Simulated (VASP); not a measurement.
# LiSi (Fd-3m) in VASP: a series of runs, part 2 of 2

VASP 6.6.1.

## Step 3: Single point, r2SCAN

This run uses another cell than the first one, of 15.65 Å³/atom.

Contents of POSCAR:

```
LiSi
1.0
    0.0000000000      3.1515387073      3.1515387073
    3.1515387073      0.0000000000      3.1515387073
    3.1515387073      3.1515387073      0.0000000000
Li Si
2 2
Direct
    0.5000000000      0.5000000000      0.5000000000
    0.7500000000      0.7500000000      0.7500000000
    0.2500000000      0.2500000000      0.2500000000
    0.0000000000      0.0000000000      0.0000000000
```

Contents of INCAR.step1:

```
SYSTEM = LiSi
  ALGO = Normal
  EDIFF = 1E-4
  ENCUT = 520
  GGA = PE
  ISMEAR = -1
  LASPH = .TRUE.
  LCHARG = .FALSE.
  LREAL = .FALSE.
  LWAVE = .TRUE.
  NBANDS = 15
  NELM = 80
  PREC = Accurate
  SIGMA = 0.05
```

Contents of INCAR.step2:

```
SYSTEM = LiSi
  ALGO = Normal
  EDIFF = 1E-7
  ENCUT = 520
  ISIF = 2
  ISMEAR = -1
  ISTART = 1
  LASPH = .TRUE.
  LCHARG = .TRUE.
  LELF = .TRUE.
  LMIXTAU = .TRUE.
  LREAL = .FALSE.
  LVHAR = .TRUE.
  LWAVE = .FALSE.
  METAGGA = R2SCAN
  NBANDS = 15
  NELM = 80
  PREC = Accurate
  SIGMA = 0.05
```

Contents of KPOINTS:

```
k-points
0
G
  7 7 7
  0 0 0
```

Potentials or basis: VASP PAW PBE potentials, release 64 (Li_sv, Si).

Command:

```sh
> cat potpaw_PBE.64/Li_sv/POTCAR potpaw_PBE.64/Si/POTCAR > POTCAR
> cp INCAR.step1 INCAR
> mpirun -np 1 vasp_std > vasp.out
> cp INCAR.step2 INCAR
> mpirun -np 1 vasp_std > vasp.out
```

OUTCAR:

```text
SYSTEM = LiSi
   EDIFF = 1E-7
   ENCUT = 520
   ISIF = 2
   ISMEAR = -1
   ISTART = 1
   LASPH = .TRUE.
   LREAL = .FALSE.
   METAGGA = R2SCAN
   NELM = 80
   PREC = Accurate

 ion  position               nearest neighbor table
   1  0.500  0.500  0.500-   3 2.73   3 2.73   3 2.73   3 2.73
   2  0.750  0.750  0.750-   4 2.73   4 2.73   4 2.73   4 2.73
   3  0.250  0.250  0.250-   4 2.73   4 2.73   4 2.73   1 2.73   4 2.73   1 2.73   1 2.73   1 2.73

   4  0.000  0.000  0.000-   2 2.73   2 2.73   2 2.73   2 2.73   3 2.73   3 2.73   3 2.73   3 2.73

  LATTYP: Found a face centered cubic cell.
 ALAT       =     6.3030774146

  Lattice vectors:

 A1 = (   0.0000000000,   3.1515387073,   3.1515387073)
 A2 = (   3.1515387073,   0.0000000000,   3.1515387073)
 A3 = (   3.1515387073,   3.1515387073,   0.0000000000)

Analysis of symmetry for initial positions (statically):
=====================================================================
 Subroutine PRICEL returns:
 Original cell was already a primitive cell.

 Routine SETGRP: Setting up the symmetry group for a
 face centered cubic supercell.

 Subroutine GETGRP returns: Found 48 space group operations
 (whereof 24 operations were pure point group operations)
 out of a pool of 48 trial point group operations.

The static configuration has the point symmetry T_d .
 The point group associated with its full space group is O_h .

Analysis of symmetry for dynamics (positions and initial velocities):
=====================================================================
 Subroutine PRICEL returns:
 Original cell was already a primitive cell.

 Routine SETGRP: Setting up the symmetry group for a
 face centered cubic supercell.

 Subroutine GETGRP returns: Found 48 space group operations
 (whereof 24 operations were pure point group operations)
 out of a pool of 48 trial point group operations.

The dynamic configuration has the point symmetry T_d .
 The point group associated with its full space group is O_h .

[... 128 lines left out ...]
 non-spin polarized calculation
  energy-cutoff  :      520.00
  volume of cell :       62.60
 maximum number of plane-waves:      1705
 NGX is ok and might be reduce to    36
   NGX = 17   NGY = 17   NGZ = 17

 number of electron      14.0000003 magnetization

 Free energy of the ion-electron system (eV)
  ---------------------------------------------------
  ext. energy  EPLUGINS =         0.00000000
  ---------------------------------------------------
  free energy    TOTEN  =       -21.73063301 eV

  energy without entropy =      -21.70386912  energy(sigma->0) =      -21.71725107

 E-fermi :   5.5633     XC(G=0):  -9.8517

 val. band max:        5.5601039689   @ k =  -0.2857   0.4286   0.1429
 cond. band min:       5.6519856732   @ k =   0.4286   0.2857   0.1429
 fundamental gap:      0.0918817043
 Fermi energy:         5.5633108325

 k-point     1 :       0.0000    0.0000    0.0000
  band No.  band energies     occupation
      1     -42.8877      2.00000
      2     -42.8472      2.00000
      3      -6.0753      2.00000
      4       3.7680      2.00000
      5       4.0683      2.00000
      6       4.0683      2.00000
      7       4.0683      2.00000
      8       5.2754      1.99370
      9       5.2754      1.99370
     10       5.2755      1.99369
     11      10.1818      0.00000
     12      10.1818      0.00000
     13      10.1822      0.00000
     14      10.6972      0.00000
[... 329 lines left out ...]
      2     -42.8644      2.00000
      3      -3.5414      2.00000
      4      -2.6510      2.00000
      5       0.6188      2.00000
      6       1.3220      2.00000
      7       5.5601      1.03206
      8       7.0667      0.00000
      9       8.2037      0.00000
     10       8.3375      0.00000
     11      10.9000      0.00000
     12      11.2469      0.00000
     13      13.5184      0.00000
     14      13.5190      0.00000
     15      15.5832      0.00000

------------------------ aborting loop because EDIFF is reached ----------------------------------------

  FORCE on cell =-STRESS in cart. coord.  units (eV):
  Direction    XX          YY          ZZ          XY          YZ          ZX
  --------------------------------------------------------------------------------------
  -------------------------------------------------------------------------------------
  Total       -0.8387828     -0.8387828     -0.8387828      0.0000000      0.0000000      0.0000000
  in kB      -21.4665451    -21.4665451    -21.4665451      0.0000000      0.0000000      0.0000000
  external PRESSURE =     -21.4665451 kB  Pullay stress =       0.0000000 kB

 VOLUME and BASIS-vectors are now :
 -----------------------------------------------------------------------------
  energy-cutoff  :      520.00
  volume of cell :       62.60
      direct lattice vectors                 reciprocal lattice vectors
     0.000000000  3.151538707  3.151538707    -0.158652660  0.158652660  0.158652660
     3.151538707  0.000000000  3.151538707     0.158652660 -0.158652660  0.158652660
     3.151538707  3.151538707  0.000000000     0.158652660  0.158652660 -0.158652660

 POSITION                                       TOTAL-FORCE (eV/Angst)
 -----------------------------------------------------------------------------------
      3.15154      3.15154      3.15154        -0.000000     -0.000000     -0.000000
      4.72731      4.72731      4.72731        -0.000000     -0.000000     -0.000000
      1.57577      1.57577      1.57577         0.000000      0.000000      0.000000
      0.00000      0.00000      0.00000         0.000000      0.000000      0.000000
 -----------------------------------------------------------------------------------
    total drift:                                0.000000      0.000000      0.000000

  FREE ENERGIE OF THE ION-ELECTRON SYSTEM (eV)
  ---------------------------------------------------
  free  energy   TOTEN  =       -21.7306330143 eV

  energy  without entropy=      -21.7038691200  energy(sigma->0) =      -21.71725107
```

OUTCAR.step1:

```text
SYSTEM = LiSi
   EDIFF = 1E-4
   ENCUT = 520
   GGA = PE
   ISMEAR = -1
   LASPH = .TRUE.
   LREAL = .FALSE.
   NELM = 80
[... 582 lines left out ...]
      4.72731      4.72731      4.72731         0.000000      0.000000     -0.000000
      1.57577      1.57577      1.57577         0.000000      0.000000      0.000000
      0.00000      0.00000      0.00000        -0.000000     -0.000000     -0.000000
 -----------------------------------------------------------------------------------
    total drift:                                0.000000      0.000000      0.000000

  FREE ENERGIE OF THE ION-ELECTRON SYSTEM (eV)
  ---------------------------------------------------
  free  energy   TOTEN  =       -14.3240532231 eV

  energy  without entropy=      -14.2975298685  energy(sigma->0) =      -14.31079155
```

OSZICAR.step1:

```text
N       E                     dE             d eps       ncg     rms          rms(c)
DAV:   1     0.409274929907E+02    0.40927E+02   -0.57832E+03   600   0.885E+02
DAV:   2    -0.735798925452E+01   -0.48285E+02   -0.45993E+02   733   0.181E+02
DAV:   3    -0.142245686377E+02   -0.68666E+01   -0.67648E+01  1165   0.377E+01
DAV:   4    -0.143577665431E+02   -0.13320E+00   -0.13313E+00   705   0.824E+00
DAV:   5    -0.143613315366E+02   -0.35650E-02   -0.35648E-02   967   0.113E+00    0.307E+00
DAV:   6    -0.143378611068E+02    0.23470E-01   -0.48516E-03   765   0.384E-01    0.171E+00
DAV:   7    -0.143240676696E+02    0.13793E-01   -0.12038E-02   997   0.521E-01    0.185E-01
DAV:   8    -0.143240532231E+02    0.14446E-04   -0.80198E-04   863   0.184E-01
   1 F= -.14324053E+02 E0= -.14310792E+02  d E =-.265234E-01
```

Run time: 5.7 min. Hardware: 1 thread of Intel Xeon 8259CL, shared host; peak memory 0.22 GiB.

Results:

- Free energy: -21.7306 eV
- Band gap on the k mesh: zero (bands 7 and 8 overlap by 0.92 eV)

Caveat: the cutoff is under 1.25 times the usual one of these potentials, so pressure, stress and relaxed cells hold a basis-set (Pulay) error; the PAW data sets were made with another functional, which shifts forces and pressure a little.

## Step 4: Single point, r2SCAN

This run uses another cell than the first one, of 16.25 Å³/atom.

Contents of POSCAR:

```
LiSi
1.0
    0.0000000000      3.1914358378      3.1914358378
    3.1914358378      0.0000000000      3.1914358378
    3.1914358378      3.1914358378      0.0000000000
Li Si
2 2
Direct
    0.5000000000      0.5000000000      0.5000000000
    0.7500000000      0.7500000000      0.7500000000
    0.2500000000      0.2500000000      0.2500000000
    0.0000000000      0.0000000000      0.0000000000
```

Contents of INCAR.step1:

```
SYSTEM = LiSi
ALGO = Normal
EDIFF = 1E-4
ENCUT = 520
GGA = PE
ISMEAR = -1
LASPH = .TRUE.
LCHARG = .FALSE.
LREAL = .FALSE.
LWAVE = .TRUE.
NBANDS = 15
NELM = 60
PREC = Accurate
SIGMA = 0.05
```

Contents of INCAR.step2:

```
SYSTEM = LiSi
ALGO = Normal
EDIFF = 1E-7
ENCUT = 520
ISIF = 2
ISMEAR = -1
ISTART = 1
LASPH = .TRUE.
LCHARG = .FALSE.
LMIXTAU = .TRUE.
LREAL = .FALSE.
LWAVE = .FALSE.
METAGGA = R2SCAN
NBANDS = 15
NELM = 60
PREC = Accurate
SIGMA = 0.05
```

KPOINTS is that of step 3.

Command:

```sh
> cat potpaw_PBE.64/Li_sv/POTCAR potpaw_PBE.64/Si/POTCAR > POTCAR
> cp INCAR.step1 INCAR
> mpirun -np 1 vasp_std > vasp.out
> cp INCAR.step2 INCAR
> mpirun -np 1 vasp_std > vasp.out
```

It took 2.5 min on 1 thread of Intel Xeon 8259CL, shared host; peak memory 0.21 GiB.

It converged, with:

```yaml
Free_energy: -21.6928 eV
Band_gap_on_the_k_mesh: zero (bands 7 and 8 overlap by 0.85 eV)
```

Levels at points of the mesh, in eV from the Fermi level:
| k point | band 4 | band 5 | band 6 | band 7 | band 8 | band 9 | band 10 | band 11 |
| --- | --- | --- | --- | --- | --- | --- | --- | --- |
| (0.00, 0.00, 0.00) | -2.03 | -1.42 | -1.42 | -1.42 | -0.22 | -0.22 | -0.22 | 4.59 |

Caveat: the cutoff is under 1.25 times the usual one of these potentials, so pressure, stress and relaxed cells hold a basis-set (Pulay) error; the PAW data sets were made with another functional, which shifts forces and pressure a little.

## Step 5: Single point, r2SCAN

This run uses another cell than the first one, of 16.85 Å³/atom.

Contents of POSCAR:

```
LiSi
1.0
    0.0000000000      3.2303596231      3.2303596231
    3.2303596231      0.0000000000      3.2303596231
    3.2303596231      3.2303596231      0.0000000000
Li Si
2 2
Direct
    0.5000000000      0.5000000000      0.5000000000
    0.7500000000      0.7500000000      0.7500000000
    0.2500000000      0.2500000000      0.2500000000
    0.0000000000      0.0000000000      0.0000000000
```

Contents of INCAR.step1:

```
SYSTEM = LiSi
PREC     = Accurate       ! precision mode
ENCUT    = 520            ! plane-wave cutoff, eV
ISMEAR   = -1             ! smearing method
SIGMA    = 0.05           ! smearing width, eV
LREAL    = .False.        ! projectors in reciprocal space
LASPH    = .True.         ! aspherical terms in the spheres
NELM     = 80             ! most SCF steps
NBANDS   = 15             ! bands
GGA      = PE             ! functional
ALGO     = Normal         ! electronic algorithm
EDIFF    = 1E-4           ! SCF threshold, eV
LWAVE    = .True.         ! write WAVECAR
LCHARG   = .False.        ! write CHGCAR
```

Contents of INCAR.step2:

```
SYSTEM = LiSi
PREC     = Accurate       ! precision mode
ENCUT    = 520            ! plane-wave cutoff, eV
EDIFF    = 1E-6           ! SCF threshold, eV
ISMEAR   = -1             ! smearing method
SIGMA    = 0.05           ! smearing width, eV
LREAL    = .False.        ! projectors in reciprocal space
LASPH    = .True.         ! aspherical terms in the spheres
NELM     = 80             ! most SCF steps
ALGO     = Normal         ! electronic algorithm
ISIF     = 2              ! what is computed and relaxed
LWAVE    = .False.        ! write WAVECAR
LCHARG   = .True.         ! write CHGCAR
METAGGA  = R2SCAN         ! meta-GGA
LMIXTAU  = .True.       
LELF     = .True.         ! ELF
LVHAR    = .True.       
NBANDS   = 15             ! bands
ISTART   = 1
```

Contents of KPOINTS:

```
Automatic mesh
0
Gamma
  7 7 7
  0 0 0
```

Command:

```sh
> cat potpaw_PBE.64/Li_sv/POTCAR potpaw_PBE.64/Si/POTCAR > POTCAR
> cp INCAR.step1 INCAR
> mpirun -np 1 vasp_std > vasp.out
> cp INCAR.step2 INCAR
> mpirun -np 1 vasp_std > vasp.out
```

It took 2 min on 1 thread of Intel Xeon 8259CL, shared host; peak memory 0.21 GiB.

Results (log left out):

| Property | Result |
| --- | --- |
| Free energy | -21.6377 eV |
| Band gap on the k mesh | zero (bands 7 and 8 overlap by 0.79 eV) |

Levels at points of the mesh, in eV from the Fermi level:
| k point | band 3 | band 4 | band 5 | band 6 | band 7 | band 8 | band 9 | band 10 | band 11 | band 12 |
| --- | --- | --- | --- | --- | --- | --- | --- | --- | --- | --- |
| (0.00, 0.00, 0.00) | -11.16 | -2.23 | -1.34 | -1.34 | -1.34 | -0.16 | -0.16 | -0.16 | 4.56 | 4.56 |

Caveat: the cutoff is under 1.25 times the usual one of these potentials, so pressure, stress and relaxed cells hold a basis-set (Pulay) error; the PAW data sets were made with another functional, which shifts forces and pressure a little.

## Step 6: Overview

| cell | gap on the mesh (eV) |
| --- | --- |
| a = 4.399 Å, angles 60.0°, 4 atoms | none |
| a = 4.457 Å, angles 60.0°, 4 atoms | none |
| a = 4.513 Å, angles 60.0°, 4 atoms | none |
| a = 4.568 Å, angles 60.0°, 4 atoms | none |

Alike in all rows: task single point; level r2SCAN; potentials or basis VASP PAW PBE potentials, release 64 (Li_sv, Si); no spin polarisation; k mesh 7 × 7 × 7; cutoff (eV) 520; smearing fermi-dirac 0.05 eV.

Caveats: the cutoff is under 1.25 times the usual one of these potentials, so pressure, stress and relaxed cells hold a basis-set (Pulay) error; the PAW data sets were made with another functional, which shifts forces and pressure a little.

Absolute energies hang on the potentials; compare differences alone.
